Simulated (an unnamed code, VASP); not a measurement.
# Cross-check of InF3 between VASP and the unnamed code, part 2 of 2

One calculation is typed for both programs; each brings its own data sets. How far apart do they land? The cell is taken from a series of runs on this material, whose earlier steps may have relaxed, scaled, displaced or heated it; both programs get it as it stands.

VASP 6.6.1 and the unnamed code.

So far: The starting structure; VASP: G0W0 gap, PBE0.

### 3. The unnamed code: G0W0 gap, PBE0

Level of this step: the unnamed code beside VASP: G0W0 on Kohn-Sham DFT, plane waves, PBE0 (unnamed code).

Unnamed-code runs on PAW files that the input asks for by source.

The same cell, functional and mesh now go to the unnamed code, which takes its cutoff from its data sets.

input.yaml reads:

```yaml
crystal:
  lattice:
    - [2.70515, 1.5618190807, 4.7925]
    - [-2.70515, 1.5618190807, 4.7925]
    - [0.0, -3.1236381614, 4.7925]
  atoms:
    - { symbol: In, position: [0.0, 0.0, 0.0] }
    - { symbol: In, position: [0.5, 0.5, 0.5] }
    - { symbol: F, position: [0.8584, 0.6416, 0.25] }
    - { symbol: F, position: [0.25, 0.8584, 0.6416] }
    - { symbol: F, position: [0.6416, 0.25, 0.8584] }
    - { symbol: F, position: [0.1416, 0.3584, 0.75] }
    - { symbol: F, position: [0.75, 0.1416, 0.3584] }
    - { symbol: F, position: [0.3584, 0.75, 0.1416] }
kpoints:
  mp_grid: { grid: [4, 4, 4] }
hamiltonian:
  xc: pbe0
  pseudopotentials: { kind: paw, source: dft }
scf:
  occupations: { method: fixed }
gw:
  n_empty_bands: 722
  ecut_chi: 190.0
  qp_bands: [v2, c2]
  qp_kpoints: band_edges
  screening: { model: contour_deformation }
```

Command:

```sh
dft run input.yaml --threads 4 --pin off --max-ram 138240MiB --backend cuda --events-out ev --progress --plain --runs-dir out --devices 1 --max-vram 26GiB
```

Numbers of over 12 decimals in the logs are rounded to 6 here.

What it wrote:

```text
GPUs: using 1 of 1 available (devices: 1).
Engine: dft, x86_64-unknown-linux-gnu
Pseudopotentials: kind: paw
Pseudopotential: In, paw, valence charge 21, recommended cutoff 710 eV (normal), In.paw
Pseudopotential: F, paw, valence charge 7, recommended cutoff 1050 eV (normal), F.paw
Functional definition: PBE0
  parameter a = 0.25
  parameter kappa = 0.804
  parameter beta = 0.066725
  exchange = (1 - a)*pbe_x(kappa = kappa, mu = beta*pi^2/3) + a*exact_x
  correlation = pbe_c(beta = beta)
davidson cushion auto → on  (no smearing: the cushion is to keep the highest requested band from converging to the state above it; pin scf.eigensolver.cushion to override)
device memory: the entry about to start is reckoned to put 6.1 GiB on a device that reports 46.5 GiB free (of which the cap on the GPU budget leaves the run 26.0 GiB)
GPU FFT provider: cuFFT
GPU libraries: cuBLAS 13.8.2, cuFFT 12.4.0, cuSOLVER 12.3.4
Crystal: 8 atoms, lattice volume = 121.489 Å³
Basis set: ecut = 1050 eV, 9403 PW (Γ)
Bands: 51, of which v1, the nominal top of the filled ones, is band 42 counted from 1 (41 counted from 0)
Symmetry: 12 space group operations
Space group: R-3c (ITA 167), of the structure as read, at distance tolerance 5.0e-5 Å
k-points: 13 of 64
Non-local potential: In, projectors of the file, l = 0: 3, l = 1: 3, l = 2: 2, l = 3: 2
Non-local potential: F, projectors of the file, l = 0: 2, l = 1: 2, l = 2: 1
PAW form: soft (Blöchl's): semilocal exchange-correlation on the pseudo side does not see the compensation charge
PAW frozen core: In, regenerated for the run's functional, and the local potential with it (the file was generated under x = pbe(κ = 0.804, μ = 0.219515), c = pbe(β = 0.066725))
PAW frozen core: F, regenerated for the run's functional, and the local potential with it (the file was generated under x = pbe(κ = 0.804, μ = 0.219515), c = pbe(β = 0.066725))
PAW one-centre angular grid: In, 590 points (default); XC on 64 Gauss nodes
PAW one-centre angular grid: F, 110 points (default); XC on 64 Gauss nodes
Initial density: superposition of atomic densities (chi_scale 0.1, normalization cell, long waves kept (reshape's long-wave potential 0.06 eV rms))
Initial wavefunctions: pseudopotential atomic-orbital guess
GPU buffer pool allocated for 262144 grid points (all kernels)
GPU transforms: local potential and band sums: pruned to the plane-wave sphere, on 64×64×64
Functional: x = pbe(κ = 0.804, μ = 0.219515), c = pbe(β = 0.066725), warm-up for x = 0.75 pbe(κ = 0.804, μ = 0.219515) + 0.25 exact, c = pbe(β = 0.066725)
SCF iter   1: F=—  HF=-22797.987639 eV  |F-HF|=—  |Δ(HF+E_count)|=         —  Δρ=1.84e-1  dr2=2.91e1  ethr=1.00e-1  ⟨swp⟩=5.5  Hψ=2042  notcnv=0
preconditioner: auto → none  [insulator: Δε(μ)=2.478 eV  Ē_g=19.789 eV  n_scr=32 (ndim 8)  ℏωp=27.8 eV  f_vac=0.218]
SCF iter   2: F=—  HF=-22788.766502 eV  |F-HF|=—  |Δ(HF+E_count)|=    9.22e0  Δρ=8.57e-2  dr2=4.24e0  ethr=3.46e-2  ⟨swp⟩=3.7  Hψ=1964  notcnv=0  defer=1
iter 3 solved again at ethr=2.22e-4 eV; its pass at ethr=5.05e-3 eV (dr2=1.86e-1 eV) is discarded
SCF iter   3: F=—  HF=-22787.764076 eV  |F-HF|=—  |Δ(HF+E_count)|=    1.00e0  Δρ=2.52e-2  dr2=1.91e-1  ethr=2.22e-4  ⟨swp⟩=2.5  Hψ=3186  notcnv=0
SCF iter   4: F=—  HF=-22787.786459 eV  |F-HF|=—  |Δ(HF+E_count)|=   2.24e-2  Δρ=1.18e-2  dr2=4.89e-2  ethr=2.22e-4  ⟨swp⟩=3.0  Hψ=1558  notcnv=0
SCF iter   5: F=-22787.795007 eV  HF=-22787.794932 eV  |F-HF|=7.47e-5  |Δ(HF+E_count)|=   8.47e-3  Δρ=3.71e-4  dr2=1.14e-4  ethr=5.82e-5  ⟨swp⟩=3.0  Hψ=1586  notcnv=0
SCF 1 stopped early in 5 iterations: F = -22787.795007 eV  dr2 = 1.14e-4
  greatest PAW one-centre occupation: 0.994 electrons in one spin orbital (limit 2), on the In atom at site 1 (counted from 0), in its partial waves of l = 0
device memory: the entry about to start is reckoned to put 7.1 GiB (of the 7.2 GiB reckoned in all, the device holds 0.1 GiB already) on a device that reports 46.4 GiB free (of which the cap on the GPU budget leaves the run 25.9 GiB)
GPU FFT provider: cuFFT
GPU libraries: cuBLAS 13.8.2, cuFFT 12.4.0, cuSOLVER 12.3.4
Initial density: handed on by an earlier stage of this run
Initial wavefunctions: those handed on with the density
GPU buffer pool allocated for 262144 grid points (all kernels)
GPU transforms: local potential and band sums: pruned to the plane-wave sphere, on 64×64×64
Functional: x = 0.75 pbe(κ = 0.804, μ = 0.219515) + 0.25 exact, c = pbe(β = 0.066725)
[...]
Exchange-term sweep: 10 of 13 (spin, k) points
Exchange-term sweep: 11 of 13 (spin, k) points
Exchange-term sweep: 12 of 13 (spin, k) points
Exchange-term sweep: 13 of 13 (spin, k) points
G₀W₀ screening: q 1/13
[... further progress lines ...]
device memory: the entry about to start is reckoned to put 1.6 GiB on a device that reports 45.0 GiB free (of which the cap on the GPU budget leaves the run 26.0 GiB)
NSCF: frozen V_eff on 1 k-points
device memory: the entry about to start is reckoned to put 1.6 GiB on a device that reports 45.0 GiB free (of which the cap on the GPU budget leaves the run 26.0 GiB)
NSCF: frozen V_eff on 1 k-points
device memory: the entry about to start is reckoned to put 1.6 GiB on a device that reports 45.0 GiB free (of which the cap on the GPU budget leaves the run 26.0 GiB)
NSCF: frozen V_eff on 1 k-points
hybrid SCF converged: 2 outer / 9 inner (+5 warm-up), last move |dexx| = 7.01e-7 eV, tail = 1.26e-8 eV
Stability not checked: this state was not tested for a lower state beside it, because the functional holds exact exchange (a hybrid, or Hartree-Fock), whose exchange loop this test does not read (fock_operator; see scf.lower_state_search)
Free energy (F): -22794.134385 eV
Frozen-core exchange: fock
Harris-Foulkes:  -22794.134385 eV  (|F-HF|=2.08e-9)
Internal energy: -22794.134385 eV  (E = F + TS)
E sigma→0 (E₀):  -22794.134385 eV
Fermi energy:    -0.044316 eV
--- Per-component energies (eV) ---
  E_band       = -1881.957018
  E_kinetic    = 3811.626943
  E_local      = -18448.150189  (includes V_loc(G=0)·N_el)
  E_nonlocal   = 3978.088929
  E_hartree    = 6293.117270
  E_xc         = -871.048057
  E_vxc        = -1122.428862  (∫ρ·V_xc dr)
  E_exx        = -388.863999  (= α·E_x^exact, valence–valence)
  E_paw        = -9687.099109  (= ΣΔE_a)
  E_vpaw       = -1909.601198  (= ΣTr[D̂ρ^β])
  E_aug_tail   = 0.000589  (compensation charges beyond the density's cutoff)
  E_ewald      = -7480.366992
  E_core_change = -1.439769  (= ΣΔE_core)
  E_smearing   = -0.000000  (= −TS)
  E_closure    = -0.000000  (closes the sum)
  Σ components = -22794.134385   (vs F -22794.134385, Δ=3.64e-12)
--- Band table (eV; the first three rows and the last of 13) ---
  k-point 0: bands = [... 38 lower, -0.3913, -0.3913, -0.0528, -0.0528, 7.2979, 13.8046, 14.0234, 14.6280]
  k-point 1: bands = [... 38 lower, -0.4714, -0.4231, -0.3432, -0.2860, 8.1631, 12.2704, 14.0402, 14.5847]
  k-point 2: bands = [... 38 lower, -0.5945, -0.5945, -0.4685, -0.4685, 10.1016, 10.1016, 14.2453, 14.2453]
  k-point 12: bands = [... 38 lower, -0.5094, -0.5094, -0.5094, -0.5094, 9.9891, 9.9891, 14.8070, 14.8070]
  guard bands above this table: 5 of the run's 51 bands. The solve was not asked for them (output.publish_guard_bands: true or output.eigenvalues: true publishes all)
--- G₀W₀: contour deformation, 6 samples at zero and on the imaginary axis and 3 off it, 64 q-points, 722 empty bands' worth ---
  eigenvalues of the whole cell's RPA ε∞ on this k-mesh (on a slab, of 1 + 4πα/V) = 1.8728, 1.8728, 1.8974; static W/v taken at q = 0 is 0.531727
  gw.qp_kpoints: band_edges: 13 of 13 stored k-points solved, in 1 pass; an edge of the gap read off the rows below is read off those points alone
    ik  band        ε_KS         Σx   Σc(E_QP)       V_xc       Z   E_QP_lin       E_QP  E_QP is
     0    41     -0.0528   -33.7088     3.9390   -28.9104  0.8381    -0.9165    -0.9122  root
     0    42     -0.0528   -33.7088     3.9390   -28.9104  0.8381    -0.9165    -0.9122  root
     0    43      7.2979    -9.9819    -3.2031   -13.9759  0.8971     8.0906     8.0887  root
     0    44     13.8046   -14.2903    -4.1119   -19.8369  0.8552    15.2527    15.2394  root
     1    41     -0.3432   -33.0491     4.1065   -28.0209  0.8346    -1.2701    -1.2649  root
     1    42     -0.2860   -33.1858     4.0859   -28.1888  0.8350    -1.2022    -1.1972  root
     1    43      8.1631   -10.7863    -3.1966   -14.8565  0.8924     9.0391     9.0366  root
     1    44     12.2704   -12.0588    -3.7220   -16.9653  0.8743    13.4616    13.4549  root
     2    41     -0.4685   -32.3361     4.5607   -26.7499  0.8268    -1.5014    -1.4941  root
     2    42     -0.4685   -32.3361     4.5607   -26.7499  0.8268    -1.5014    -1.4941  root
     2    43     10.1016   -11.6244    -3.3768   -16.0349  0.8841    11.1393    11.1353  root
     2    44     10.1016   -11.6244    -3.3768   -16.0349  0.8841    11.1393    11.1353  root
     3    41     -0.4143   -32.1510     4.7104   -26.3772  0.8248    -1.4858    -1.4777  root
     3    42     -0.0496   -33.6890     3.9491   -28.8794  0.8380    -0.9144    -0.9101  root
     3    43      8.4165   -11.0903    -3.1865   -15.1758  0.8908     9.3182     9.3155  root
     3    44     12.5755   -13.1873    -3.8206   -18.2907  0.8678    13.8668    13.8583  root
     4    41     -0.3962   -32.3914     4.5682   -26.7967  0.8269    -1.4300    -1.4227  root
     4    42     -0.2824   -33.2063     4.0649   -28.2370  0.8353    -1.1918    -1.1868  root
     4    43      9.8355   -12.0026    -3.3259   -16.3628  0.8837    10.8737    10.8697  root
     4    44     11.1795   -12.2684    -3.5438   -16.9484  0.8780    12.3212    12.3157  root
     5    41     -0.4406   -32.3661     4.6098   -26.7187  0.8263    -1.4857    -1.4781  root
     5    42     -0.3382   -32.8765     4.2451   -27.6802  0.8322    -1.2952    -1.2894  root
     5    43      9.3403   -11.5180    -3.2836   -15.7820  0.8868    10.3242    10.3208  root
     5    44     11.3618   -12.4114    -3.5973   -17.1667  0.8767    12.5257    12.5198  root
[...]
11    41     -0.3391   -32.7394     4.3492   -27.4146  0.8306    -1.3209    -1.3147  root
    11    42     -0.3391   -32.7394     4.3492   -27.4146  0.8306    -1.3209    -1.3147  root
    11    43     10.7603   -12.7512    -3.4869   -17.3788  0.8777    11.9063    11.9009  root
    11    44     10.7603   -12.7512    -3.4869   -17.3788  0.8777    11.9063    11.9009  root
    12    41     -0.5094   -32.1782     4.6069   -26.5347  0.8258    -1.5536    -1.5460  root
    12    42     -0.5094   -32.1782     4.6069   -26.5347  0.8258    -1.5536    -1.5460  root
    12    43      9.9891   -11.3277    -3.2865   -15.6162  0.8853    10.9950    10.9912  root
    12    44      9.9891   -11.3277    -3.2865   -15.6162  0.8853    10.9950    10.9912  root
```

It took 3.8 min on 1 × NVIDIA H100 80GB HBM3 (shared by up to 3 runs) with 4 threads of AMD EPYC 7R13 (Zen 3), shared host; peak memory 5.1 GiB.

### 4. Comparison

Known differences besides the potentials themselves: exact exchange at q = 0 is treated differently, which shows on coarse meshes; VASP keeps PBE cores, the unnamed code makes them for the functional; fixed occupations in the unnamed code, narrow Gaussian smearing in VASP; the data sets hold 84 valence electrons in the unnamed code (on PAW files that the input asks for by source) and 68 in VASP; the cutoff is 1050 eV in the unnamed code and 520 eV in VASP; the unnamed code integrates over frequency by contour deformation, VASP on a grid of NOMEGA points; the unnamed code's G0W0 levels solve the quasiparticle equation, VASP's are linearised. Total energies have different zeros and are not compared.

The two programs side by side:

| quantity | unnamed code | VASP | difference |
| --- | --- | --- | --- |
| G0W0 gap on the mesh (eV) | 9.00 | 8.98 | +0.01 |
| Kohn-Sham gap under it (eV) | 7.34 | 7.33 | +0.02 |

### 5. What came out

- difference in G0W0 gap on the mesh (G0W0 gap, PBE0): 0.013 eV

The difference in G0W0 gap on the mesh is 0.013 eV (G0W0 gap, PBE0). The data sets hold unlike numbers of valence electrons (84 in the unnamed code and 68 in VASP), so part of the differences may come from the potentials. Such differences can come from data sets, numerical settings and the points named under the comparisons, not from the functional's error against experiment.

[Lines on the potential files, build, host, timing and source positions are cut from VASP's logs without a mark.]

[Logs are printed without paths, hosts, clocks, repeated set-up lines and the standing remarks that a program may print on its own settings, such as how far it seeks lower states.]

[Hosts, paths, dates, database ids (printed as entryN), source tags and the programs' standing remarks are cut or masked in the printed files.]

[VASP runs that did not converge can be left out without a line of their own.]
